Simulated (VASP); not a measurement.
# Si14GeC16 (a cell with a defect) in VASP: further runs, part 2 of 2

VASP 6.6.1. Earlier steps stand in the parts before.

### 3 Single point, LDA

INCAR

```
PREC = Accurate ; ENCUT = 520
EDIFF = 1E-6 ; ISMEAR = -1
SIGMA = 0.01 ; LREAL = Auto
LASPH = T ; NELM = 120
ALGO = Normal ; ISIF = 2
LWAVE = F ; LCHARG = F
NELECT = 136.0 ; NBANDS = 88
GGA_COMPAT = F
```

KPOINTS

```
Automatic mesh
0
Gamma
  1 1 1
  0.25 0.25 0.25
```

POSCAR

```
Si14GeC16
1.0
    6.1879230300      0.0000000600      0.0000000000
   -3.0939615600      5.3588985100      0.0000000000
    0.0000000000      0.0000000000     10.1287833600
Si Ge C
14 1 16
Direct
    0.3321190200      0.1618412900      0.9330815000
   -0.0048217700     -0.0006024800      0.1884433600
    0.3373160600      0.6653166900      0.9381628100
    0.1567327800      0.8359838600      0.4422261400
    0.0106157300      0.5114650900      0.6880872900
    0.0009420600      0.5024057600      0.1885517600
    0.8313625100      0.1700799000      0.9378295700
    0.6663754800      0.3328305100      0.4402768000
    0.4920913200     -0.0068185000      0.6871450800
    0.4955364800     -0.0028467900      0.1886928100
    0.8395094300      0.6691105400      0.9347434400
    0.6681940500      0.8335325700      0.4410149500
    0.5128835100      0.4899599500      0.6930003800
    0.4982026000      0.4994536600      0.1860858200
    0.1625029900      0.3220088000      0.4443270000
    0.3481074900      0.1616949100      0.7549086600
    0.1648323800      0.3352291100      0.2454288100
   -0.0150205000     -0.0166627500      0.4981707500
   -0.0019366800      0.0018583800      0.0008534900
    0.3435518000      0.6608737200      0.7514085900
    0.1636322800      0.8346768600      0.2510920900
   -0.0024136300      0.5038077000      0.5026485300
    0.0041153900      0.5039936800      0.0038283900
    0.8118281600      0.1925186800      0.7556446700
    0.6647582700      0.3337503500      0.2513484200
    0.4953307300     -0.0038278200      0.5001542600
    0.4975828700     -0.0018929400      0.0039559100
    0.8424796200      0.6530937200      0.7563547500
    0.6589278200      0.8308317900      0.2500727800
    0.5107288900      0.5028976100      0.5042716900
    0.5030050700      0.4988930700      0.0008716400
```

Potentials or basis: VASP PAW LDA potentials, release 64 (Si, Ge_d, C).

Started as:

```console
> cat potpaw_LDA.64/Si/POTCAR potpaw_LDA.64/Ge_d/POTCAR potpaw_LDA.64/C/POTCAR > POTCAR
> mpirun -np 1 vasp_std > vasp.out
```

OUTCAR:

```text
PREC = Accurate
   ENCUT = 520
   EDIFF = 1E-6
   ISMEAR = -1
   LREAL = Auto
   LASPH = T
   NELM = 120
   ISIF = 2
   NELECT = 136.0

 ion  position               nearest neighbor table
   1  0.332  0.162  0.933-  16 1.81  27 1.90  19 1.92  31 1.93  13 3.00  11 3.05   9 3.05   7 3.06
                             3 3.09   3 3.10   7 3.12  10 3.13  14 3.14  11 3.14
   2  0.995  0.999  0.188-  17 1.89  21 1.89  19 1.90  29 1.91  14 3.08  10 3.08   6 3.09   6 3.09
                            12 3.10  10 3.10  14 3.10   4 3.10   7 3.11  11 3.12
   3  0.337  0.665  0.938-  31 1.89  20 1.89  27 1.90  23 1.91  14 3.06   5 3.08   1 3.09   7 3.09
                             9 3.09  11 3.09  11 3.10   7 3.10  10 3.10   1 3.10   6 3.11  13 3.11
   4  0.157  0.836  0.442-  18 1.80  22 1.88  26 1.91  21 1.94  15 2.99  12 3.02   5 3.04   9 3.06
                             8 3.07   2 3.10   8 3.11   6 3.13  10 3.15
   5  0.011  0.511  0.688-  28 1.80  24 1.86  22 1.88  20 1.90   9 2.98  13 3.02   4 3.04  11 3.06
                             3 3.08   8 3.12   7 3.12
   6  0.001  0.502  0.189-  17 1.87  23 1.87  21 1.89  25 1.91  10 3.06  14 3.09   2 3.09   2 3.09
                             7 3.10  14 3.10   3 3.11  11 3.11   8 3.12  10 3.13   4 3.13
   7  0.831  0.170  0.938-  24 1.86  19 1.90  27 1.91  23 1.91  11 3.06   1 3.06   3 3.09   3 3.10
                             6 3.10   2 3.11  10 3.11   5 3.12   9 3.12   1 3.12  11 3.13
   8  0.666  0.333  0.440-  30 1.86  22 1.88  26 1.90  25 1.91  13 3.05   4 3.07  12 3.09   9 3.09
                            12 3.10   4 3.11   5 3.12   6 3.12  10 3.12  14 3.14
   9  0.492  0.993  0.687-  16 1.81  24 1.86  26 1.89  20 1.90   5 2.98  13 3.01   1 3.05   4 3.06
                            12 3.07   3 3.09   8 3.09   7 3.12
  10  0.496  0.997  0.189-  27 1.87  29 1.87  21 1.89  25 1.91   6 3.06   2 3.08  14 3.09   3 3.10
                            14 3.10   2 3.10   7 3.11   8 3.12   6 3.13  12 3.13   1 3.13   4 3.15
  11  0.840  0.669  0.935-  28 1.81  23 1.90  19 1.91  31 1.92  13 3.01   1 3.05   5 3.06   7 3.06
                             3 3.09   3 3.10   6 3.11   2 3.12   7 3.13  14 3.13   1 3.14
  12  0.668  0.834  0.441-  18 1.79  30 1.88  26 1.90  29 1.93   4 3.02   9 3.07   8 3.09   8 3.10
                             2 3.10  10 3.13  14 3.14  13 3.15
  13  0.513  0.490  0.693-  16 1.87  28 1.88  30 1.91  20 1.92   1 3.00  11 3.01   9 3.01   5 3.02
                             8 3.05   3 3.11  12 3.15
  14  0.498  0.499  0.186-  31 1.88  17 1.88  29 1.89  25 1.90   3 3.06   2 3.08   6 3.09  10 3.09
                            10 3.10   6 3.10   2 3.10  11 3.13   1 3.14   8 3.14  12 3.14
  15  0.163  0.322  0.444-  18 1.90  22 1.95  30 1.96  17 2.02   4 2.99
  16  0.348  0.162  0.755-   1 1.81   9 1.81  13 1.87
  17  0.165  0.335  0.245-   6 1.87  14 1.88   2 1.89  15 2.02
  18  0.985  0.983  0.498-  12 1.79   4 1.80  15 1.90
  19  0.998  0.002  0.001-   2 1.90   7 1.90  11 1.91   1 1.92
  20  0.344  0.661  0.751-   3 1.89   5 1.90   9 1.90  13 1.92
  21  0.164  0.835  0.251-  10 1.89   6 1.89   2 1.89   4 1.94
  22  0.998  0.504  0.503-   5 1.88   4 1.88   8 1.88  15 1.95
  23  0.004  0.504  0.004-   6 1.87  11 1.90   3 1.91   7 1.91
  24  0.812  0.193  0.756-   5 1.86   7 1.86   9 1.86
  25  0.665  0.334  0.251-  14 1.90   6 1.91  10 1.91   8 1.91
  26  0.495  0.996  0.500-   9 1.89  12 1.90   8 1.90   4 1.91
  27  0.498  0.998  0.004-  10 1.87   3 1.90   1 1.90   7 1.91
  28  0.842  0.653  0.756-   5 1.80  11 1.81  13 1.88
  29  0.659  0.831  0.250-  10 1.87  14 1.89   2 1.91  12 1.93
  30  0.511  0.503  0.504-   8 1.86  12 1.88  13 1.91  15 1.96
  31  0.503  0.499  0.001-  14 1.88   3 1.89  11 1.92   1 1.93

  LATTYP: Found a hexagonal cell.
 ALAT       =     6.1879230300
 C/A-ratio  =     1.6368631786

  Lattice vectors:

 A1 = (   6.1879230300,   0.0000000600,   0.0000000000)
 A2 = (  -3.0939615600,   5.3588985100,   0.0000000000)
 A3 = (   0.0000000000,   0.0000000000,  10.1287833600)

Analysis of symmetry for initial positions (statically):
=====================================================================
 Subroutine PRICEL returns:
 Original cell was already a primitive cell.

 Routine SETGRP: Setting up the symmetry group for a
[... 152 lines left out ...]
   ICHARG =      2    charge: 1-file 2-atom 10-const
   ISPIN  =      1    spin polarized calculation?
   LNONCOLLINEAR =      F non collinear calculations
   LSORBIT =      F    spin-orbit coupling
   LASPH  =      T    aspherical Exc in radial PAW
   ENCUT  =  520.0 eV  38.22 Ry    6.18 a.u.  11.51 11.51 18.83*2*pi/ulx,y,z
   NELM   =    120;   NELMIN=  2; NELMDL= -5     # of ELM steps
   EDIFF  = 0.1E-05   stopping-criterion for ELM
   LREAL  =      T    real-space projection
   EDIFFG = 0.1E-04   stopping-criterion for IOM
   NSW    =      0    number of steps for IOM
   IBRION =     -1    ionic relax: 0-MD 1-quasi-New 2-CG
   NFREE  =      0    steps in history (QN), initial steepest desc. (CG)
   ISIF   =      2    stress and relaxation
   ISYM   =      2    0-nonsym 1-usesym 2-fastsym
   POTIM  = 0.5000    time-step for ionic-motion
   TEBEG  =    0.0;   TEEND  =   0.0 temperature during run
   PSTRESS=    0.0 pullay stress
   NELECT =     136.0000    total number of electrons
   NUPDOWN=      -1.0000    fix difference up-down
   EMIN   =  10.00;   EMAX   =-10.00  energy-range for DOS
   EFERMI =   0.00;   METHOD = LEGACY
   ISMEAR =    -1;   SIGMA  =   0.01  broadening in eV -4-tet -1-fermi 0-gaus
   EFERMI_NEDOS =   21; number of points for ismear=-14 and -15
   IALGO  =     38    algorithm
   IMIX   =      4    mixing-type and parameters
     AMIX     =   0.40;   BMIX     =  1.00
     AMIX_MAG =   1.60;   BMIX_MAG =  1.00
  volume/ion in A,a.u.               =      10.83        73.12
  Fermi-wavevector in a.u.,A,eV,Ry     =   1.211142  2.288727 19.957924  1.466866
  Thomas-Fermi vector in A             =   2.346667
   LORBIT       =      0    0 simple, 1 ext, 2 COOP (PROOUT), +10 PAW based schemes
   GGA     = CA    functional components
   LHFCALC =     F    Hartree Fock is set to
   AEXX    =    0.0000 exact exchange contribution
   IVDW    =     0    specifies the selected vdW correction
   LEPSILON=     F    determine dielectric tensor
   LRPA    =     F    only Hartree local field effects (RPA)
 non-spin polarized calculation
  energy-cutoff  :      520.00
  volume of cell :      335.88
 maximum number of plane-waves:      9024
 NGX is ok and might be reduce to    48
   NGX = 23   NGY = 23   NGZ = 37

 number of electron     135.9999999 magnetization

 Free energy of the ion-electron system (eV)
  ---------------------------------------------------
  ext. energy  EPLUGINS =         0.00000000
  ---------------------------------------------------
  free energy    TOTEN  =      -239.01330058 eV

  energy without entropy =     -239.01321227  energy(sigma->0) =     -239.01325643

 E-fermi :   8.5397     XC(G=0): -11.4478

 val. band max:        8.4717784928   @ k =  -0.2500   0.5000   0.2500
 cond. band min:       8.6088534653   @ k =   0.2500   0.5000   0.2500
 fundamental gap:      0.1370749725
 Fermi energy:         8.5396714002

 k-point     1 :       0.2500    0.2500    0.2500
  band No.  band energies     occupation
      1     -16.5089      2.00000
      2     -16.4978      2.00000
      3     -16.4804      2.00000
      4     -16.4254      2.00000
      5     -16.4209      2.00000
      6      -7.2441      2.00000
[... 487 lines left out ...]
     79      12.7077      0.00000
     80      12.8957      0.00000
 [bands above 80 left out]

------------------------ aborting loop because EDIFF is reached ----------------------------------------

  FORCE on cell =-STRESS in cart. coord.  units (eV):
  Direction    XX          YY          ZZ          XY          YZ          ZX
  --------------------------------------------------------------------------------------
  -------------------------------------------------------------------------------------
  Total        6.7331240      5.1933678     20.5402699     -1.2948305      1.2145469      0.3067175
  in kB       32.1180728     24.7731906     97.9803549     -6.1765476      5.7935818      1.4630914
  external PRESSURE =      51.6238728 kB  Pullay stress =       0.0000000 kB

 VOLUME and BASIS-vectors are now :
 -----------------------------------------------------------------------------
  energy-cutoff  :      520.00
  volume of cell :      335.88
      direct lattice vectors                 reciprocal lattice vectors
     6.187923030  0.000000060  0.000000000     0.161605112  0.093302757  0.000000000
    -3.093961560  5.358898510  0.000000000    -0.000000002  0.186605511  0.000000000
     0.000000000  0.000000000 10.128783360     0.000000000  0.000000000  0.098728541

 POSITION                                       TOTAL-FORCE (eV/Angst)
 -----------------------------------------------------------------------------------
      1.55440      0.86729      9.45098        -0.129677      0.155542      0.195288
      3.06599      5.35567      1.90870        -0.012315      0.042685     -0.058581
      0.02882      3.56536      9.50245        -0.116870      0.026209     -0.052017
     -1.61665      4.47995      4.47921         0.185280     -0.106631     -0.146184
     -1.51676      2.74089      6.96949         0.113851     -0.593673      0.142244
     -1.54859      2.69234      1.90980        -0.112694      0.098141     -0.063811
[... 23 lines left out ...]
      1.60441      2.69498      5.10766        -0.141514     -0.188280      0.080050
      1.56900      2.67352      0.00883         0.068317     -0.079857     -0.010556
 -----------------------------------------------------------------------------------
    total drift:                                0.034145     -0.014856     -0.036559

  FREE ENERGIE OF THE ION-ELECTRON SYSTEM (eV)
  ---------------------------------------------------
  free  energy   TOTEN  =      -239.0133005838 eV

  energy  without entropy=     -239.0132122687  energy(sigma->0) =     -239.01325643
```

Wall time 4.1 min (1 thread of Intel Xeon Platinum 8375C at 2.90GHz (Ice Lake), shared host); peak memory 0.4 GiB.

What came out:

- Free energy: -239.0133 eV
- Largest force: 0.676 eV/Å

Forces in eV/Å, atoms in the order of the input:
```
Si  -0.130  0.156  0.195
Si  -0.012  0.043 -0.059
Si  -0.117  0.026 -0.052
Si   0.185 -0.107 -0.146
Si   0.114 -0.594  0.142
Si  -0.113  0.098 -0.064
Si  -0.045  0.087 -0.490
Si   0.130 -0.089  0.031
Si   0.538  0.176  0.103
Si  -0.137  0.091  0.011
Si  -0.110  0.004  0.077
Si   0.037 -0.112  0.039
Si  -0.153  0.283 -0.161
Si  -0.113  0.035  0.013
Ge  -0.041 -0.066  0.098
C   -0.142  0.508  0.000
C    0.254 -0.079  0.101
C    0.093  0.361 -0.186
C    0.127 -0.099  0.138
C   -0.214  0.124  0.002
C    0.147 -0.135  0.016
C   -0.113  0.036 -0.147
C    0.045 -0.097  0.054
C    0.148 -0.005  0.246
C    0.151 -0.099 -0.022
C   -0.111  0.110 -0.035
C    0.105 -0.039 -0.009
C   -0.629 -0.243 -0.039
C    0.178 -0.107  0.073
C   -0.142 -0.188  0.080
C    0.068 -0.080 -0.011
```

Levels at points of the mesh, in eV from the Fermi level:
```tsv
k point	band 65	band 66	band 67	band 68	band 69	band 70	band 71	band 72
(0.25, 0.25, 0.25)	-2.22	-1.85	-1.10	-0.20	0.25	2.29	2.47	2.67
```

Caveat: the k points lie up to 1.17 Å⁻¹ apart; the cell carries a net charge on a neutralising background, which shifts energy and pressure; the cell is charged against a uniform background, so pressure and absolute levels hang on convention.

### 4 Single point, r2SCAN

POSCAR

```
Si14GeC16
1.0
    6.1879230300      0.0000000600      0.0000000000
   -3.0939615600      5.3588985100      0.0000000000
    0.0000000000      0.0000000000     10.1287833600
Si Ge C
14 1 16
Direct
    0.3336137100      0.1709440500      0.9280022500
   -0.0060787500     -0.0053848800      0.1916643900
    0.3386364300      0.6715189900      0.9374158300
    0.1578146100      0.7996618300      0.4380348900
    0.0032661200      0.5303302100      0.6929588400
   -0.0051596800      0.4903558400      0.1893317000
    0.8418040700      0.1716505500      0.9292354200
    0.6586187200      0.3208218100      0.4433063000
    0.5093619600      0.0169422300      0.6883559600
    0.4951339900     -0.0043012200      0.1858210100
    0.8408030200      0.6782135900      0.9369484200
    0.6350437700      0.7984955600      0.4386143400
    0.5318009700      0.5259839200      0.6928142200
    0.4896687000      0.4900456600      0.1874474400
    0.1159002400      0.2316565300      0.5778713900
    0.3526497900      0.1911633500      0.7450751000
    0.1565778200      0.3234902000      0.2412379200
   -0.0392204500     -0.0746861100      0.4906593600
    0.0034105300      0.0055903300      0.0020937300
    0.3451607000      0.6813097500      0.7511954700
    0.1602763800      0.8240831600      0.2487231300
   -0.0108907100      0.4757185800      0.5101532300
    0.0018162600      0.5034844700      0.0004205700
    0.8461714900      0.1927463900      0.7451201800
    0.6601028300      0.3283960800      0.2525768100
    0.4908429500     -0.0155148700      0.5013054100
    0.5044952200      0.0070469400     -0.0020097400
    0.8491357900      0.6901144500      0.7558915100
    0.6530481300      0.8226949000      0.2483062300
    0.4919080600      0.4811429500      0.5095075500
    0.5039918400      0.5023868900     -0.0002805200
```

INCAR.step1

```
SYSTEM = Si14GeC16
ALGO     = Normal         ! electronic algorithm
EDIFF    = 1E-5           ! SCF threshold, eV
ENCUT    = 580            ! plane-wave cutoff, eV
GGA      = PE             ! functional
GGA_COMPAT= .False.      
ISMEAR   = -1             ! smearing method
LASPH    = .True.         ! aspherical terms in the spheres
LCHARG   = .False.        ! write CHGCAR
LREAL    = Auto         
LWAVE    = .True.         ! write WAVECAR
NBANDS   = 88             ! bands
NELECT   = 136.0        
NELM     = 120            ! most SCF steps
PREC     = Accurate       ! precision mode
SIGMA    = 0.01           ! smearing width, eV
```

INCAR.step2

```
SYSTEM = Si14GeC16
ALGO     = Normal         ! electronic algorithm
EDIFF    = 1E-6           ! SCF threshold, eV
ENCUT    = 580            ! plane-wave cutoff, eV
GGA_COMPAT= .False.      
ISIF     = 2              ! what is computed and relaxed
ISMEAR   = -1             ! smearing method
ISTART   = 1            
LASPH    = .True.         ! aspherical terms in the spheres
LCHARG   = .True.         ! write CHGCAR
LELF     = .True.         ! ELF
LMIXTAU  = .True.       
LREAL    = Auto         
LVHAR    = .True.       
LWAVE    = .False.        ! write WAVECAR
METAGGA  = R2SCAN         ! meta-GGA
NBANDS   = 88             ! bands
NELECT   = 136.0        
NELM     = 120            ! most SCF steps
PREC     = Accurate       ! precision mode
SIGMA    = 0.01           ! smearing width, eV
```

KPOINTS is that of step 3.

Potentials or basis: VASP PAW PBE potentials, release 64 (Si, Ge_d, C).

Started as:

```console
> cat potpaw_PBE.64/Si/POTCAR potpaw_PBE.64/Ge_d/POTCAR potpaw_PBE.64/C/POTCAR > POTCAR
> cp INCAR.step1 INCAR
> mpirun -np 1 vasp_std > vasp.out
> cp INCAR.step2 INCAR
> mpirun -np 1 vasp_std > vasp.out
```

OUTCAR:

```text
SYSTEM = Si14GeC16
   EDIFF = 1E-6
   ENCUT = 580
   ISIF = 2
   ISMEAR = -1
   ISTART = 1
   LASPH = .True.
   LREAL = Auto
   METAGGA = R2SCAN
   NELECT = 136.0
   NELM = 120
   PREC = Accurate

 ion  position               nearest neighbor table
   1  0.334  0.171  0.928-  16 1.86  31 1.92  19 1.92  27 1.93   9 3.00   7 3.05  11 3.05  13 3.05
                             3 3.08   3 3.11  14 3.14  11 3.14   7 3.14
[... 779 lines left out ...]
  Total       10.6106993     15.0641439     15.4223170     -1.6964268     11.6794082      0.3179467
  in kB       50.6147236     71.8583628     73.5669054     -8.0922259     55.7126350      1.5166563
  external PRESSURE =      65.3466639 kB  Pullay stress =       0.0000000 kB

 VOLUME and BASIS-vectors are now :
 -----------------------------------------------------------------------------
  energy-cutoff  :      580.00
  volume of cell :      335.88
      direct lattice vectors                 reciprocal lattice vectors
     6.187923030  0.000000060  0.000000000     0.161605112  0.093302757  0.000000000
    -3.093961560  5.358898510  0.000000000    -0.000000002  0.186605511  0.000000000
     0.000000000  0.000000000 10.128783360     0.000000000  0.000000000  0.098728541

 POSITION                                       TOTAL-FORCE (eV/Angst)
 -----------------------------------------------------------------------------------
      1.53548      0.91607      9.39953        -0.112317      0.059493      0.288247
      3.07301      5.33004      1.94133        -0.098973      0.329407      0.092872
      0.01780      3.59860      9.49488        -0.166971      0.043469      0.001621
     -1.49758      4.28531      4.43676         0.196154     -0.251433      0.119221
     -1.62061      2.84199      7.01883         0.024920     -0.269886     -0.110715
      4.63885      2.62777      1.91770         0.039764     -0.003596     -0.172016
[... 23 lines left out ...]
      1.55525      2.57840      5.16069        -0.041454     -0.349070      0.380181
      1.56430      2.69224     10.12594         0.009276      0.018273     -0.081995
 -----------------------------------------------------------------------------------
    total drift:                                0.005920      0.005361     -0.007323

  FREE ENERGIE OF THE ION-ELECTRON SYSTEM (eV)
  ---------------------------------------------------
  free  energy   TOTEN  =      -282.7459328412 eV

  energy  without entropy=     -282.7459309946  energy(sigma->0) =     -282.74593192
```

OUTCAR.step1:

```text
SYSTEM = Si14GeC16
   EDIFF = 1E-5
   ENCUT = 580
   GGA = PE
   ISMEAR = -1
   LASPH = .True.
[... 807 lines left out ...]
      4.63885      2.62777      1.91770        -0.016909      0.017659     -0.185488
[... 23 lines left out ...]
      1.55525      2.57840      5.16069        -0.104147     -0.393795      0.262783
      1.56430      2.69224     10.12594         0.027482      0.002581     -0.074457
 -----------------------------------------------------------------------------------
    total drift:                                0.005671      0.000066      0.004120

  FREE ENERGIE OF THE ION-ELECTRON SYSTEM (eV)
  ---------------------------------------------------
  free  energy   TOTEN  =      -212.5438185137 eV

  energy  without entropy=     -212.5438091740  energy(sigma->0) =     -212.54381384
```

It took 16 min on 1 thread of Intel Xeon Platinum 8375C at 2.90GHz (Ice Lake), shared host; peak memory 0.57 GiB.

Results:

* Free energy: -282.7459 eV
* Largest force: 0.518 eV/Å

Forces on the atoms (eV/Å):
```
Si  -0.112  0.059  0.288
Si  -0.099  0.329  0.093
Si  -0.167  0.043  0.002
Si   0.196 -0.251  0.119
Si   0.025 -0.270 -0.111
Si   0.040 -0.004 -0.172
Si  -0.047  0.134  0.065
Si   0.212 -0.097  0.022
Si   0.305 -0.010 -0.087
Si  -0.123  0.099  0.037
Si   0.048 -0.033 -0.022
Si   0.199  0.215 -0.215
Si   0.028  0.142 -0.111
Si  -0.312 -0.134  0.185
Ge  -0.061  0.024 -0.059
C    0.037  0.200 -0.056
C    0.392 -0.148 -0.151
C   -0.161  0.344  0.122
C    0.077 -0.102 -0.126
C   -0.112  0.122  0.080
C    0.243 -0.112 -0.042
C   -0.259  0.293 -0.014
C   -0.003  0.021 -0.048
C   -0.329  0.163 -0.116
C    0.123 -0.110 -0.072
C   -0.134  0.006  0.021
C    0.012 -0.102 -0.019
C   -0.199 -0.396  0.038
C    0.213 -0.095  0.052
C   -0.041 -0.349  0.380
C    0.009  0.018 -0.082
```

Caveat: the k points lie up to 1.17 Å⁻¹ apart; the cell carries a net charge on a neutralising background, which shifts energy and pressure; the cell is charged against a uniform background, so pressure and absolute levels hang on convention; the PAW data sets were made with another functional, which shifts forces and pressure a little.
